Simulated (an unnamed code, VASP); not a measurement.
# Na8HF8 in two plane-wave programs, part 3 of 3

Wanted: the spread between two codes on one cell, functional and k mesh.  The structure shown is the end of the unnamed-code relaxation below.

VASP 6.6.1 and the unnamed code.

So far: Starting point; the unnamed code: relaxation, PBE; VASP: electric field gradients, PBE.

**3. VASP: electric field gradients, PBE (continued)**

Level of this step: PBE; plane waves and PAW (Na_pv, F, H) (VASP).

Numbers of over 12 decimals in the logs are rounded to 6 here.

OUTCAR, selected parts (step 3):

```text
NELECT = 112

 ion  position               nearest neighbor table
   1  0.992  0.993  0.996-  10 2.29  11 2.31  15 2.31  12 2.33  16 2.33
   2  0.992  0.514  0.996-   9 2.29  11 2.31  15 2.31  12 2.33  16 2.33
   3  0.486  0.007  0.046-   9 2.17  10 2.17  14 2.30  13 2.30   7 2.59
   4  0.486  0.506  0.998-   9 2.23  10 2.23  16 2.29  11 2.29
   5  0.980  0.021  0.490-   9 2.29  12 2.31  16 2.32  11 2.33  15 2.33
   6  0.980  0.499  0.490-  10 2.29  12 2.31  16 2.32  11 2.33  15 2.33
   7  0.489  0.005  0.441-   9 2.17  10 2.17  14 2.30  13 2.30   3 2.59
   8  0.486  0.507  0.487-   9 2.23  10 2.23  15 2.29  12 2.29
   9  0.486  0.272  0.243-   7 2.17   3 2.17   4 2.23   8 2.23   5 2.29   2 2.29
  10  0.486  0.742  0.243-   7 2.17   3 2.17   4 2.23   8 2.23   6 2.29   1 2.29
  11  0.980  0.260  0.227-   4 2.29   1 2.31   2 2.31   6 2.33   5 2.33
  12  0.992  0.754  0.259-   8 2.29   5 2.31   6 2.31   2 2.33   1 2.33
  13  0.484  0.184  0.742-  17 1.16   3 2.30   7 2.30
  14  0.484  0.832  0.742-  17 1.15   3 2.30   7 2.30
  15  0.979  0.260  0.753-   8 2.29   1 2.31   2 2.31   6 2.33   5 2.33
  16  0.993  0.753  0.734-   4 2.29   5 2.32   6 2.32   2 2.33   1 2.33
  17  0.483  0.008  0.741-  14 1.15  13 1.16

  LATTYP: Found a face centered cubic cell.
 ALAT       =     9.2800000000

 Subroutine GETGRP returns: Found  1 space group operations
 (whereof  1 operations were pure point group operations)

The static configuration has the point symmetry C_1 .

 Found      8 irreducible k-points:

   k-points           NKPTS =      8   k-points in BZ     NKDIM =      8   number of bands    NBANDS=     73

   dimension x,y,z NGX =    50 NGY =   50 NGZ =   50
   dimension x,y,z NGXF=   100 NGYF=  100 NGZF=  100

   ENCUT  =  520.0 eV  38.22 Ry    6.18 a.u.  12.20 12.20 12.20*2*pi/ulx,y,z

 k-points in reciprocal lattice and weights: Automatic mesh
   0.00000000  0.00000000  0.00000000       0.125
   0.50000000  0.00000000  0.00000000       0.125
   0.00000000  0.50000000  0.50000000       0.125
   0.50000000  0.50000000  0.50000000       0.125
   0.00000000  0.50000000  0.00000000       0.125
   0.50000000  0.50000000  0.00000000       0.125
   0.50000000  0.00000000  0.50000000       0.125
   0.00000000  0.00000000  0.50000000       0.125

 average (electrostatic) potential at core
       1 -46.4143       2 -46.4184       3 -46.9426       4 -46.8882       5 -46.4157
       6 -46.4127       7 -46.9422       8 -46.8880       9 -77.3259      10 -77.3193
      11 -76.9528      12 -76.9622      13 -79.4095      14 -79.4344      15 -76.9560
      16 -76.9639      17 -38.6915

 E-fermi :  -1.2450

 k-point     1 :       0.0000    0.0000    0.0000
  band No.  band energies     occupation
    ...
     52      -1.8965      2.00000
     53      -1.8251      2.00000
     54      -1.8186      2.00000
     55      -1.7534      2.00000
     56      -1.7312      2.00000
     57       4.0760      0.00000
     58       7.8877      0.00000
     59       8.5733      0.00000
     60       9.0071      0.00000
     61       9.0130      0.00000
    ...

 k-point     2 :       0.5000    0.0000    0.0000
  band No.  band energies     occupation
    ...
     52      -2.1608      2.00000
     53      -1.8181      2.00000
     54      -1.8092      2.00000
     55      -1.7960      2.00000
     56      -1.7781      2.00000
     57       5.8988      0.00000
     58       6.8205      0.00000
     59       7.8608      0.00000
     60       8.2601      0.00000
     61       8.3163      0.00000
    ...

 k-point     3 :       0.0000    0.5000    0.5000
  band No.  band energies     occupation
    ...
     52      -2.0175      2.00000
     53      -2.0135      2.00000
     54      -2.0095      2.00000
     55      -1.9517      2.00000
     56      -1.9429      2.00000
     57       6.1873      0.00000
     58       6.6415      0.00000
     59       7.9227      0.00000
     60       8.1285      0.00000
     61       8.3262      0.00000
    ...

  Total        1.0452329      1.0428811     -2.4051255     -2.4549770      0.0069424     -0.0059762
  in kB        8.3818464      8.3629872    -19.2869868    -19.6867524      0.0556723     -0.0479242
  external PRESSURE =      -0.8473844 kB  Pullay stress =       0.0000000 kB

  energy-cutoff  :      520.00
  volume of cell :      199.79
      direct lattice vectors                 reciprocal lattice vectors
     4.640000000  0.000000000  4.640000000     0.000000000  0.000000000  0.215517241
     4.640000000  4.640000000  0.000000000     0.107758621  0.107758621 -0.107758621
    -4.640000000  4.640000000  0.000000000    -0.107758621  0.107758621  0.107758621

 POSITION                                       TOTAL-FORCE (eV/Angst)
 -----------------------------------------------------------------------------------
      4.58800      9.22902      4.60357        -0.000394     -0.002698      0.000363
      2.36839      7.00948      4.60372         0.002766      0.000123     -0.003696
      2.07451      0.24406      2.25713         0.022940     -0.027426     -0.006092
     -0.02524      6.98133      2.25665         0.009749     -0.004604     -0.003131
      2.37048      2.36920      4.54508         0.000957      0.001140      0.006153
      4.58772      4.58626      4.54721         0.000434      0.001339     -0.000437
      0.24647      2.07229      2.26773        -0.029291      0.023830     -0.013592
      2.34288      4.61332      2.25332        -0.004646      0.009721     -0.001527
      2.38913      2.38711      2.25554         0.001820      0.002961      0.000425
      4.57078      4.56881      2.25644        -0.004083     -0.003244     -0.000562
      4.69933      2.25792      4.54791         0.000242      0.000689     -0.000057
      6.89917      4.69806      4.60348        -0.001224      0.001141     -0.005350
     -0.34166      4.29616      2.24775         0.070079      0.070536      0.005693
      2.66323      7.30095      2.24539        -0.079731     -0.078908      0.011092
      2.25782      4.69964      4.54302         0.002277     -0.002107      0.003477
      4.69854      6.89868      4.60741         0.001566     -0.001427     -0.006093
     -1.16060      3.47669      2.23973         0.006539      0.008933      0.013332
 -----------------------------------------------------------------------------------
    total drift:                               -0.000167     -0.000075      0.000580

  FREE ENERGIE OF THE ION-ELECTRON SYSTEM (eV)
  ---------------------------------------------------
  free  energy   TOTEN  =       -72.1552739618 eV

  energy  without entropy=      -72.1552739618  energy(sigma->0) =      -72.15527396

 Electric field gradients after diagonalization (V/A^2)
 (convention: |V_zz| > |V_xx| > |V_yy|)
----------------------------------------------------------------------
 ion       V_xx      V_yy      V_zz     asymmetry (V_yy - V_xx)/ V_zz
----------------------------------------------------------------------
   1      -3.434    -2.722     6.157       0.116
   2      -3.482    -2.759     6.242       0.116
   3       7.394     1.634    -9.028       0.638
   4       7.781     3.749   -11.530       0.350
   5      -3.250    -2.390     5.640       0.153
   6      -3.252    -2.380     5.633       0.155
   7       7.415     1.623    -9.039       0.641
   8       7.785     3.773   -11.558       0.347
   9      -0.950    -0.045     0.995       0.910
  10      -0.893    -0.118     1.010       0.767
  11      -3.768    -3.338     7.106       0.060
  12      -3.730    -3.180     6.910       0.080
  13     -62.883   -56.840   119.724       0.050
  14     -63.492   -57.541   121.033       0.049
  15      -3.728    -3.352     7.080       0.053
  16      -3.665    -3.180     6.845       0.071
  17       5.640     0.260    -5.900       0.912
----------------------------------------------------------------------

 total charge
# of ion       s       p       d       tot
------------------------------------------
    1        0.047   5.991   0.000   6.037
    2        0.047   5.991   0.000   6.037
    3        0.057   6.003   0.000   6.060
    4        0.045   5.987   0.000   6.033
    5        0.047   5.991   0.000   6.038
    6        0.047   5.991   0.000   6.038
    7        0.057   6.003   0.000   6.060
    8        0.045   5.987   0.000   6.033
    9        1.729   4.395   0.000   6.124
   10        1.729   4.395   0.000   6.124
   11        1.728   4.368   0.000   6.096
   12        1.728   4.368   0.000   6.096
   13        1.734   4.394   0.000   6.128
   14        1.734   4.395   0.000   6.129
   15        1.728   4.368   0.000   6.096
   16        1.728   4.368   0.000   6.096
   17        0.463   0.118   0.000   0.581
--------------------------------------------------
tot         14.692  83.114   0.000  97.806

[... 3 further parts left out ...]
```

The cell is charged against a uniform background. The gap is read on the k-mesh alone, so it is an upper bound where the band edges lie off the mesh. The atoms bear forces, and field gradients depend strongly on their positions.

**4. Side by side**

Known differences besides the PAW data sets themselves: the data sets hold 128 valence electrons in the unnamed code (default PAW (the set named soft_2) files) and 112 in VASP; the cutoff is 420 eV in the unnamed code and 520 eV in VASP; the unnamed code adds the response of the frozen cores to the gradients, VASP leaves it out. Total energies have different zeros and are not compared.

Both answers:

| quantity | unnamed code | VASP | difference |
| --- | --- | --- | --- |
| gap on the k mesh (eV) | 5.825 | 5.807 | +0.018 |
| Vzz at Na1 (V/Å²) | 5.8 | 6.2 | -0.3 |
| Vzz at Na2 (V/Å²) | 5.9 | 6.2 | -0.3 |
| Vzz at Na3 (V/Å²) | -8.5 | -9.0 | +0.5 |
| Vzz at Na4 (V/Å²) | -10.7 | -11.5 | +0.8 |
| Vzz at Na5 (V/Å²) | 5.4 | 5.6 | -0.3 |
| Vzz at Na6 (V/Å²) | 5.4 | 5.6 | -0.3 |
| Vzz at Na7 (V/Å²) | -8.5 | -9.0 | +0.5 |
| Vzz at Na8 (V/Å²) | -10.7 | -11.6 | +0.8 |
| Vzz at F9 (V/Å²) | 0.9 | 1.0 | -0.1 |
| Vzz at F10 (V/Å²) | 0.9 | 1.0 | -0.1 |

Forces on 10 of the 17 atoms, picked by the larger force of the two programs (eV/Å; atoms numbered as in POSCAR):

| atom | unnamed code x, y, z | VASP x, y, z |
| --- | --- | --- |
| Na3 | 0.022, -0.026, -0.006 | 0.023, -0.027, -0.006 |
| Na4 | 0.000, 0.005, -0.003 | 0.010, -0.005, -0.003 |
| Na7 | -0.028, 0.023, -0.013 | -0.029, 0.024, -0.014 |
| Na8 | 0.005, 0.000, -0.001 | -0.005, 0.010, -0.002 |
| F9 | -0.005, -0.004, 0.000 | 0.002, 0.003, 0.000 |
| F11 | 0.002, -0.001, -0.006 | 0.000, 0.001, 0.000 |
| F13 | 0.011, 0.011, 0.005 | 0.070, 0.071, 0.006 |
| F14 | -0.018, -0.017, 0.011 | -0.080, -0.079, 0.011 |
| F16 | 0.003, -0.002, 0.000 | 0.002, -0.001, -0.006 |
| H17 | 0.004, 0.007, 0.014 | 0.007, 0.009, 0.013 |

The forces differ by 17 meV/Å r.m.s., which is 76.4 % of the r.m.s. force of 0.02 eV/Å (both taken over all components).

**5. Looking for the cause**

The difference is large enough to ask for its cause, so further runs change the set-up of one program at a time, as the table lists.

| run | r.m.s. force difference (meV/Å) |
| --- | --- |
| as above | 17 |
| VASP with the data sets Na_sv_GW, F_GW and H_GW and a cutoff of 790 eV | 12 |
| VASP with the data sets Na_pv, F_h and H_h and a cutoff of 1240 eV | 5.2 |

**6. Summary of results**

```
r.m.s. force difference (electric field gradients, PBE) : 17 meV/Å
```

**Reading.** The r.m.s. force difference is 17 meV/Å (electric field gradients, PBE), beyond the 12 meV/Å picked in this series as the mark of a large difference. For electric field gradients, PBE: with VASP with the data sets Na_pv, F_h and H_h and a cutoff of 1240 eV the r.m.s. force difference shrinks in size, from 17 to 5.2 meV/Å. How closely two codes agree says nothing of how well the functional describes the real material.

[Lines on the potential files, build, host, timing and source positions are cut from VASP's logs without a mark.]

[Logs are printed without paths, hosts, clocks, repeated set-up lines and the standing remarks that a program may print on its own settings, such as how far it seeks lower states.]

[Hosts, paths, dates, database ids (printed as entryN), source tags and the programs' standing remarks are cut or masked in the printed files.]
